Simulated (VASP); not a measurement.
# Band-edge properties of CdCl2 (P-4m2), part 4 of 10

Aim: the gap of CdCl2, the masses at its band edges and their response to strain. The start is a computed cell from the Materials Project.

VASP 6.6.1, plane waves and PAW; the level of theory is named at each step.

So far, least gap on mesh and path (eV): step 3 (bands on a dense mesh, PBEsol) 2.99; step 5 (bands with spin-orbit coupling, PBEsol, spin-orbit coupling) 2.96.

### 7. Dielectric tensor, Born charges and zone-centre modes

This step: PBEsol; plane waves and PAW (Cd, Cl) (VASP 6.6.1).

Perturbation theory gives the screening, the Born charges and the zone-centre modes; it wants a tight threshold.

INCAR reads:

```
SYSTEM = CdCl2
PREC = Accurate
ENCUT = 400
EDIFF = 1E-08
NELM = 100
ISMEAR = 0
SIGMA = 0.02
LREAL = .FALSE.
ALGO = Normal
GGA = PS
NBANDS = 19
LORBIT = 11
LWAVE = .FALSE.
LCHARG = .FALSE.
KPAR = 4
IBRION = 8
LEPSILON = .TRUE.
```

POSCAR reads:

```
CdCl2
1.0
    4.0770760000      0.0000000000      0.0000000000
    0.0000000000      4.0770760000      0.0000000000
    0.0000000000      0.0000000000      5.3465560000
Cd Cl
1 2
Direct
    0.5000000000      0.5000000000      0.5000000000
    0.0000000000      0.5000000000      0.2354569280
    0.5000000000      0.0000000000      0.7645430720
```

KPOINTS reads:

```
Automatic mesh
0
Gamma
10 10 8
0 0 0
```

PAW data sets: Cd and Cl (PBE family, release 64).

On the command line:

```console
$ mpirun -np 4 vasp_std
```

The program printed:

```text
[... set-up lines as in an earlier step ...]
 entering main loop
       N       E                     dE             d eps       ncg     rms          rms(c)
DAV:   1     0.158946859455E+03    0.15895E+03   -0.10841E+04  4014   0.983E+02
DAV:   2     0.988972952729E+00   -0.15796E+03   -0.15383E+03  4959   0.262E+02
DAV:   3    -0.873804920629E+01   -0.97270E+01   -0.96988E+01  4659   0.671E+01
DAV:   4    -0.884191801934E+01   -0.10387E+00   -0.10384E+00  4830   0.742E+00
DAV:   5    -0.884355206862E+01   -0.16340E-02   -0.16340E-02  4904   0.899E-01    0.800E+00
DAV:   6    -0.822147096787E+01    0.62208E+00   -0.11093E+00  5083   0.152E+01    0.660E+00
DAV:   7    -0.816610206321E+01    0.55369E-01   -0.40374E-01  4569   0.473E+00    0.322E+00
DAV:   8    -0.816269073337E+01    0.34113E-02   -0.90585E-02  5072   0.352E+00    0.613E-01
DAV:   9    -0.816053423908E+01    0.21565E-02   -0.13554E-02  4592   0.164E+00    0.198E-01
DAV:  10    -0.816095128348E+01   -0.41704E-03   -0.15883E-03  4411   0.292E-01    0.662E-02
DAV:  11    -0.816101227810E+01   -0.60995E-04   -0.65465E-05  5043   0.711E-02    0.335E-02
DAV:  12    -0.816107240911E+01   -0.60131E-04   -0.65424E-05  4278   0.629E-02    0.569E-03
DAV:  13    -0.816107422347E+01   -0.18144E-05   -0.34490E-06  5219   0.187E-02    0.650E-03
DAV:  14    -0.816107518054E+01   -0.95707E-06   -0.11866E-06  4385   0.690E-03    0.341E-03
DAV:  15    -0.816107521676E+01   -0.36220E-07   -0.49756E-08  5273   0.154E-03    0.609E-04
DAV:  16    -0.816107521821E+01   -0.14466E-08   -0.52781E-09  3564   0.487E-04
   1 F= -.81610752E+01 E0= -.81610752E+01  d E =-.571356E-11
 Linear response reoptimize wavefunctions to high precision
DAV:   1    -0.816107522596E+01   -0.77548E-08   -0.12121E-09  3872   0.288E-04
DAV:   2    -0.816107522596E+01   -0.90949E-12   -0.11439E-10  2544   0.889E-05
 Linear response G [H, r] |phi>, progress :
  Direction:   1
       N       E                     dE             d eps       ncg     rms
RMM:   1    -0.104965684002E+03   -0.10497E+03    0.71141E+01  8147   0.831E+01
RMM:   2    -0.100243226225E+03    0.47225E+01   -0.84351E+00  6997   0.193E+01
RMM:   3    -0.100325439341E+03   -0.82213E-01   -0.20651E-01  6747   0.268E+00
RMM:   4    -0.100327703912E+03   -0.22646E-02    0.52915E-05  7073   0.354E-01
RMM:   5    -0.100327990028E+03   -0.28612E-03    0.46057E-04  7254   0.574E-02
RMM:   6    -0.100328034579E+03   -0.44551E-04    0.13243E-04  7421   0.110E-02
RMM:   7    -0.100328045846E+03   -0.11267E-04    0.23305E-05  7492   0.323E-03
RMM:   8    -0.100328047557E+03   -0.17109E-05    0.18834E-06  7241   0.185E-03
RMM:   9    -0.100328047975E+03   -0.41846E-06    0.22142E-06  5334   0.162E-03
RMM:  10    -0.100328048142E+03   -0.16677E-06   -0.10065E-06  4614   0.159E-03
RMM:  11    -0.100328048076E+03    0.65917E-07    0.66700E-05  4473   0.158E-03
RMM:  12    -0.100328048101E+03   -0.24597E-07   -0.14827E-05  4287   0.158E-03
 Linear response G [H, r] |phi>, progress :
  Direction:   2
       N       E                     dE             d eps       ncg     rms
RMM:   1    -0.115264471727E+03   -0.11526E+03   -0.30002E+01  7941   0.816E+01
RMM:   2    -0.110756807782E+03    0.45077E+01   -0.65810E+00  6920   0.183E+01
RMM:   3    -0.110832461358E+03   -0.75654E-01   -0.14303E-01  6740   0.241E+00
RMM:   4    -0.110834963079E+03   -0.25017E-02   -0.37399E-03  7001   0.337E-01
RMM:   5    -0.110834932699E+03    0.30380E-04   -0.23450E-04  7189   0.556E-02
RMM:   6    -0.110834923588E+03    0.91108E-05   -0.44286E-05  7321   0.104E-02
RMM:   7    -0.110834921512E+03    0.20762E-05   -0.20788E-05  7407   0.308E-03
RMM:   8    -0.110834921106E+03    0.40533E-06   -0.23302E-05  7082   0.178E-03
RMM:   9    -0.110834920911E+03    0.19542E-06   -0.18812E-05  5128   0.156E-03
RMM:  10    -0.110834920989E+03   -0.77826E-07   -0.27509E-05  4454   0.154E-03
RMM:  11    -0.110834920862E+03    0.12639E-06   -0.69909E-05  4374   0.154E-03
RMM:  12    -0.110834920880E+03   -0.18105E-07   -0.24607E-05  4145   0.153E-03
 Linear response G [H, r] |phi>, progress :
  Direction:   3
       N       E                     dE             d eps       ncg     rms
RMM:   1    -0.110880118200E+03   -0.11088E+03    0.16404E+01  7924   0.823E+01
RMM:   2    -0.105569389226E+03    0.53107E+01   -0.75763E+00  7001   0.191E+01
RMM:   3    -0.105648971947E+03   -0.79583E-01   -0.14557E-01  6731   0.245E+00
RMM:   4    -0.105651352512E+03   -0.23806E-02   -0.23967E-03  7195   0.327E-01
RMM:   5    -0.105651379090E+03   -0.26578E-04   -0.81356E-05  7418   0.526E-02
RMM:   6    -0.105651379732E+03   -0.64184E-06   -0.41317E-06  7584   0.101E-02
RMM:   7    -0.105651379707E+03    0.24713E-07   -0.16157E-06  7672   0.308E-03
RMM:   8    -0.105651379689E+03    0.18386E-07   -0.10612E-06  7314   0.187E-03
RMM:   9    -0.105651379674E+03    0.14637E-07   -0.13656E-06  5327   0.167E-03
RMM:  10    -0.105651380036E+03   -0.36141E-06   -0.96367E-06  4630   0.165E-03
RMM:  11    -0.105651380135E+03   -0.98680E-07    0.50111E-05  4515   0.164E-03
RMM:  12    -0.105651380064E+03    0.70309E-07   -0.17103E-05  4362   0.164E-03
 Linear response to external field (no local field effect), progress :
  Direction:   1
       N       E                     dE             d eps       ncg     rms          rms(c)
RMM:   1    -0.474440012355E+00   -0.47444E+00   -0.15134E+00  7791   0.330E+00
RMM:   2    -0.497008265607E+00   -0.22568E-01   -0.10297E-02  6933   0.595E-01
RMM:   3    -0.497197536892E+00   -0.18927E-03   -0.17951E-04  6845   0.672E-02
RMM:   4    -0.497201462123E+00   -0.39252E-05   -0.47881E-06  6922   0.110E-02
RMM:   5    -0.497201537866E+00   -0.75742E-07   -0.26468E-07  7013   0.182E-03
RMM:   6    -0.497201537177E+00    0.68879E-09   -0.62993E-08  5970   0.399E-04
 change of polarisation eV/A/(eV/A) component  1 :     0.994    -0.011    -0.085
 dielectric tensor                  component  1 :     3.025    -0.023    -0.172
 Linear response to external field (no local field effect), progress :
  Direction:   2
       N       E                     dE             d eps       ncg     rms          rms(c)
RMM:   1    -0.691802999296E+00   -0.69180E+00   -0.25453E+00  7674   0.360E+00
RMM:   2    -0.725750565513E+00   -0.33948E-01   -0.12740E-02  6841   0.619E-01
RMM:   3    -0.725965087685E+00   -0.21452E-03   -0.22255E-04  6761   0.694E-02
RMM:   4    -0.725970334963E+00   -0.52473E-05   -0.51876E-06  6840   0.115E-02
RMM:   5    -0.725970470388E+00   -0.13542E-06   -0.23656E-07  6989   0.191E-03
RMM:   6    -0.725970482164E+00   -0.11777E-07   -0.13184E-07  5924   0.413E-04
RMM:   7    -0.725970483816E+00   -0.16520E-08   -0.14375E-07  4275   0.157E-04
[...]
RMM:   8    -0.506460025333E+00   -0.16126E-03   -0.40379E-06 11860   0.120E-02    0.685E-03
RMM:   9    -0.506583597240E+00   -0.12357E-03   -0.19724E-06 11457   0.104E-02    0.179E-03
RMM:  10    -0.506571251433E+00    0.12346E-04   -0.28349E-06 11840   0.396E-03    0.885E-04
RMM:  11    -0.506570135779E+00    0.11157E-05   -0.94651E-07 12091   0.129E-03    0.302E-04
RMM:  12    -0.506565168796E+00    0.49670E-05   -0.62732E-08 12166   0.468E-04    0.107E-04
RMM:  13    -0.506564550181E+00    0.61862E-06   -0.92455E-07  9791   0.176E-04    0.288E-05
RMM:  14    -0.506563140896E+00    0.14093E-05    0.25928E-07  8476   0.134E-04    0.100E-05
RMM:  15    -0.506563129262E+00    0.11634E-07   -0.17150E-07  5920   0.107E-04    0.715E-06
 change of polarisation eV/A/(eV/A) component  3 :    -0.069    -0.017     0.921
 dielectric tensor                  component  3 :    -0.140    -0.035     2.875
 Linear response DOF=           5
 Linear response progress:
  Degree of freedom:   1/  5
       N       E                     dE             d eps       ncg     rms          rms(c)
RMM:   1    -0.434628606854E+00   -0.43463E+00   -0.21946E-01 16794   0.296E+00
RMM:   2    -0.434152956381E+00    0.47565E-03   -0.27291E-03 14795   0.346E-01    0.184E-01
RMM:   3    -0.433646760667E+00    0.50620E-03   -0.82192E-05 16567   0.609E-02    0.107E-01
RMM:   4    -0.433054441776E+00    0.59232E-03   -0.52089E-05 15970   0.488E-02    0.116E-02
RMM:   5    -0.433024036931E+00    0.30405E-04   -0.12720E-06 15144   0.782E-03    0.347E-03
RMM:   6    -0.433043491794E+00   -0.19455E-04   -0.67517E-07 15873   0.501E-03    0.999E-04
RMM:   7    -0.433045134489E+00   -0.16427E-05   -0.80237E-08 16058   0.164E-03    0.281E-04
RMM:   8    -0.433045184763E+00   -0.50274E-07   -0.12663E-08 16516   0.633E-04    0.187E-04
RMM:   9    -0.433044437123E+00    0.74764E-06   -0.44282E-09 16335   0.290E-04    0.332E-05
RMM:  10    -0.433044431700E+00    0.54223E-08   -0.27350E-09 17558   0.684E-05    0.164E-05
 first order change of Fermi-energy   0.19132E-05
 force on displaced ion       1 direction 1 :  -4.658   0.000   0.000
 Born effective charge ion    1 direction 1 :   2.325   0.000   0.000
 Linear response progress:
  Degree of freedom:   2/  5
       N       E                     dE             d eps       ncg     rms          rms(c)
RMM:   1    -0.439042843596E+00   -0.43904E+00   -0.21243E-01 11867   0.294E+00
RMM:   2    -0.439161561901E+00   -0.11872E-03   -0.27266E-03 10630   0.353E-01    0.180E-01
RMM:   3    -0.438397013247E+00    0.76455E-03   -0.20161E-04 12194   0.793E-02    0.107E-01
RMM:   4    -0.437713823859E+00    0.68319E-03   -0.74424E-05 12389   0.495E-02    0.346E-02
RMM:   5    -0.437473491304E+00    0.24033E-03   -0.22328E-05 11417   0.272E-02    0.808E-03
RMM:   6    -0.437530368153E+00   -0.56877E-04   -0.30907E-06 10721   0.981E-03    0.125E-03
RMM:   7    -0.437531581782E+00   -0.12136E-05   -0.10539E-07 11703   0.209E-03    0.746E-04
RMM:   8    -0.437532821005E+00   -0.12392E-05   -0.10892E-07 10753   0.154E-03    0.176E-04
RMM:   9    -0.437532449827E+00    0.37118E-06   -0.67293E-09 12526   0.261E-04    0.107E-04
RMM:  10    -0.437532705004E+00   -0.25518E-06   -0.22835E-09 11388   0.273E-04    0.376E-05
RMM:  11    -0.437532600899E+00    0.10411E-06   -0.28345E-10 12496   0.769E-05    0.161E-05
RMM:  12    -0.437532626808E+00   -0.25910E-07    0.13289E-09 12121   0.661E-05    0.481E-06
RMM:  13    -0.437532614225E+00    0.12583E-07   -0.23526E-09 12150   0.414E-05    0.266E-06
RMM:  14    -0.437532616363E+00   -0.21379E-08    0.55424E-09 11799   0.378E-05    0.536E-07
 first order change of Fermi-energy  -0.30902E-05
 force on displaced ion       1 direction 3 :   0.000   0.000  -7.522
 Born effective charge ion    1 direction 3 :   0.000   0.000   1.645
 Linear response progress:
  Degree of freedom:   3/  5
       N       E                     dE             d eps       ncg     rms          rms(c)
RMM:   1    -0.194999136882E+00   -0.19500E+00    0.41843E-02 21325   0.240E+00
RMM:   2    -0.194474861835E+00    0.52428E-03   -0.29640E-03 15195   0.358E-01    0.186E-01
RMM:   3    -0.194929383737E+00   -0.45452E-03   -0.22693E-04 14948   0.818E-02    0.100E-01
RMM:   4    -0.195357045769E+00   -0.42766E-03   -0.14612E-04 15099   0.556E-02    0.188E-02
RMM:   5    -0.195231467596E+00    0.12558E-03   -0.11152E-05 15915   0.172E-02    0.402E-03
RMM:   6    -0.195249226691E+00   -0.17759E-04   -0.25384E-07 16653   0.278E-03    0.255E-03
RMM:   7    -0.195268034821E+00   -0.18808E-04   -0.25005E-07 14709   0.221E-03    0.456E-04
RMM:   8    -0.195266042035E+00    0.19928E-05   -0.94793E-09 16899   0.495E-04    0.251E-04
RMM:   9    -0.195263233702E+00    0.28083E-05   -0.14443E-08 15374   0.358E-04    0.509E-05
RMM:  10    -0.195263928913E+00   -0.69521E-06   -0.54509E-09 17066   0.125E-04    0.368E-05
RMM:  11    -0.195264366019E+00   -0.43711E-06    0.37195E-08 15093   0.915E-05    0.985E-06
RMM:  12    -0.195264209117E+00    0.15690E-06    0.29778E-08 17070   0.548E-05    0.198E-06
RMM:  13    -0.195264193705E+00    0.15412E-07   -0.29320E-08 16409   0.462E-05    0.180E-06
RMM:  14    -0.195264197202E+00   -0.34975E-08   -0.30098E-08 13773   0.429E-05    0.384E-07
 first order change of Fermi-energy   0.79003E-05
 force on displaced ion       2 direction 1 :  -5.983   0.000  -0.000
 Born effective charge ion    2 direction 1 :  -1.771   0.000  -0.000
 Linear response progress:
  Degree of freedom:   4/  5
       N       E                     dE             d eps       ncg     rms          rms(c)
RMM:   1    -0.196517891830E+00   -0.19652E+00   -0.12469E-02 20275   0.224E+00
RMM:   2    -0.195034551853E+00    0.14833E-02   -0.25822E-03 15255   0.328E-01    0.564E-02
RMM:   3    -0.195124167920E+00   -0.89616E-04   -0.45708E-05 15654   0.459E-02    0.326E-02
RMM:   4    -0.195311207129E+00   -0.18704E-03   -0.15682E-05 16198   0.244E-02    0.636E-03
RMM:   5    -0.195338384791E+00   -0.27178E-04   -0.44434E-07 16495   0.403E-03    0.292E-03
RMM:   6    -0.195339784447E+00   -0.13997E-05   -0.17105E-07 16310   0.228E-03    0.395E-04
RMM:   7    -0.195338602183E+00    0.11823E-05   -0.23376E-08 16636   0.607E-04    0.179E-04
RMM:   8    -0.195338510991E+00    0.91192E-07   -0.14565E-08 15709   0.293E-04    0.730E-05
RMM:   9    -0.195338534904E+00   -0.23912E-07   -0.15916E-08 16766   0.985E-05    0.189E-05
RMM:  10    -0.195338576527E+00   -0.41623E-07   -0.42332E-08 16982   0.678E-05    0.829E-06
RMM:  11    -0.195338603169E+00   -0.26642E-07    0.89632E-09 16765   0.570E-05    0.955E-07
RMM:  12    -0.195338598456E+00    0.47135E-08   -0.23026E-09 13939   0.502E-05    0.515E-07
 first order change of Fermi-energy   0.17703E-03
 force on displaced ion       2 direction 2 :   0.000  -0.369  -0.000
 Born effective charge ion    2 direction 2 :   0.000  -0.554  -0.000
 Linear response progress:
  Degree of freedom:   5/  5
       N       E                     dE             d eps       ncg     rms          rms(c)
RMM:   1    -0.205692328705E+00   -0.20569E+00    0.13732E-02 15081   0.233E+00
RMM:   2    -0.204291365073E+00    0.14010E-02   -0.23933E-03 10793   0.331E-01    0.183E-01
RMM:   3    -0.204490182174E+00   -0.19882E-03   -0.12189E-04 11396   0.560E-02    0.102E-01
RMM:   4    -0.204710015837E+00   -0.21983E-03   -0.66865E-05 11597   0.332E-02    0.210E-02
RMM:   5    -0.204696091295E+00    0.13925E-04   -0.39348E-06 11706   0.990E-03    0.694E-03
RMM:   6    -0.204671574344E+00    0.24517E-04   -0.77095E-07 10903   0.331E-03    0.244E-03
RMM:   7    -0.204673875199E+00   -0.23009E-05   -0.34770E-07 11333   0.134E-03    0.432E-04
RMM:   8    -0.204676048686E+00   -0.21735E-05   -0.64494E-08 10573   0.742E-04    0.187E-04
RMM:   9    -0.204675303828E+00    0.74486E-06   -0.23794E-08 11433   0.319E-04    0.644E-05
RMM:  10    -0.204675310598E+00   -0.67699E-08   -0.27265E-09 11561   0.138E-04    0.168E-05
 first order change of Fermi-energy   0.72997E+01
 force on displaced ion       2 direction 3 :   0.000   0.000  -4.701
 Born effective charge ion    2 direction 3 :   0.000   0.000  -0.823
 Born effective charges drift removed
 Linear response finished
```

Wall time 7.1 min (4 MPI ranks of Intel Xeon Platinum 8488C (Sapphire Rapids), shared host); peak memory 3 GiB.

[end of part 4 of 10]

[Lines on the potential files, build, host, timing and source positions are cut from VASP's logs without a mark.]

[Logs are printed without paths, hosts, clocks, repeated set-up lines and the standing remarks that a program may print on its own settings, such as how far it seeks lower states.]

[Hosts, paths, dates, database ids (printed as entryN), source tags and the programs' standing remarks are cut or masked in the printed files.]

[In band tables of VASP the shares of atoms and orbitals are scaled to a sum of 1 inside the atoms' spheres.]

[Gaps and slopes under strain along one axis are those of the sampled path and mesh points; where strain splits equal valleys, another of them can be the edge.]
